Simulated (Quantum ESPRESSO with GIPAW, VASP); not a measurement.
# 35Cl shieldings across crystals: VASP against gipaw.x

The database entry behind the starting cell differs from later determinations by our own check (an axis about 0.4 % short against later determinations), so it need not match the best structure at ambient conditions.

Calculated isotropic shieldings of 35Cl with PBE on the same structures, by gipaw.x (a patched development version of Quantum ESPRESSO, pslibrary recipes); cores included, no shape term, no spin-orbit coupling.

```csv
crystal and site,σ gipaw.x (ppm)
"NaCl (Fm-3m), Cl1",964.3
"LiCl (Fm-3m), Cl1",911.5
"KCl (Fm-3m), Cl2",903.8
"RbCl (Fm-3m), Cl2",858.5
"SrCl2 (Fm-3m), Cl2",737.5
```

Q: How do VASP's shieldings compare, and is the difference a constant?

```csv
crystal and site,σ VASP (ppm),VASP less gipaw.x (ppm),VASP dataset
"NaCl (Fm-3m), Cl1",965.8,+1.5,Cl
"LiCl (Fm-3m), Cl1",913.7,+2.3,Cl
"KCl (Fm-3m), Cl2",905.8,+2.0,Cl
"RbCl (Fm-3m), Cl2",861.6,+3.1,Cl
"SrCl2 (Fm-3m), Cl2",742.0,+4.5,Cl
```

VASP lies +2.7 ppm from gipaw.x on average, with a scatter of 1.1 ppm r.m.s. over a range of 227 ppm; a straight line through the pairs has slope 0.986. The slope accounts for most of that scatter: about the line it is 0.2 ppm. The farthest from the mean is SrCl2 (Fm-3m), Cl2, by +1.8 ppm.

Measured cost of this study's runs, whether or not they are used above (PBE), on shared hosts:

| program | run | formula | atoms | k-mesh | cutoff | hardware | runs | wall time |
| --- | --- | --- | --- | --- | --- | --- | --- | --- |
| Quantum ESPRESSO's pw.x | SCF | RbCl | 2 | 6×6×6 | 55 Ry | 2 MPI ranks of Arm Neoverse V2 | 1 | 11 s |
| Quantum ESPRESSO's gipaw.x | NMR shieldings | RbCl | 2 | 6×6×6 | 55 Ry | 2 MPI ranks of Arm Neoverse V2 | 1 | 90 s |
| VASP | NMR shieldings and field gradients | RbCl | 2 | 6×6×6 | 370 eV | 4 MPI ranks of Intel Xeon Platinum 8559C (Emerald Rapids) | 1 | not given |
| Quantum ESPRESSO | SCF | SrCl2 | 3 | 5×5×5 | 55 Ry | 4 MPI ranks of Intel Xeon 6975P-C (Granite Rapids) | 1 | 8.8 s |
| Quantum ESPRESSO's gipaw.x | NMR shieldings | SrCl2; KCl; NaCl | 2 to 3 | 5×5×5 to 7×7×7 | 55 Ry to 75 Ry | 4 MPI ranks of Intel Xeon 6975P-C (Granite Rapids) | 3 | 27 to 55 s each |
| VASP | NMR shieldings and field gradients | SrCl2 | 3 | 6×6×6 | 370 eV | 4 MPI ranks of AMD EPYC 9R14 (Zen 4) | 1 | not given |
| Quantum ESPRESSO's pw.x | SCF | LiCl | 2 | 7×7×7 | 55 Ry | 4 MPI ranks of AMD EPYC 7R43 (Zen 3) | 1 | 6.5 s |
| Quantum ESPRESSO's gipaw.x | NMR shieldings | LiCl | 2 | 7×7×7 | 55 Ry | 4 MPI ranks of AMD EPYC 7R43 (Zen 3) | 1 | 37 s |
| VASP | NMR shieldings and field gradients | LiCl | 2 | 8×8×8 | 700 eV | 4 MPI ranks of Intel Xeon Platinum 8375C at 2.90GHz (Ice Lake) | 1 | not given |
| Quantum ESPRESSO's pw.x | SCF | KCl; NaCl | 2 | 6×6×6 to 7×7×7 | 55 Ry to 75 Ry | 4 MPI ranks of Intel Xeon 6975P-C (Granite Rapids) | 2 | 5.7 to 9.3 s each |
| VASP | NMR shieldings and field gradients | KCl; NaCl | 2 | 6×6×6 | 370 eV | 4 MPI ranks of AMD EPYC 7R43 (Zen 3) | 2 | not given |

Each time is that of one step. Some steps read the files of earlier runs, which need not all be listed here.

[Logs are printed without paths, hosts, clocks, repeated set-up lines and the standing remarks that a program may print on its own settings, such as how far it seeks lower states.]

[Hosts, paths, dates, database ids (printed as entryN), source tags and the programs' standing remarks are cut or masked in the printed files.]

[This study's Quantum ESPRESSO runs used a patched development version (8.0dev).]
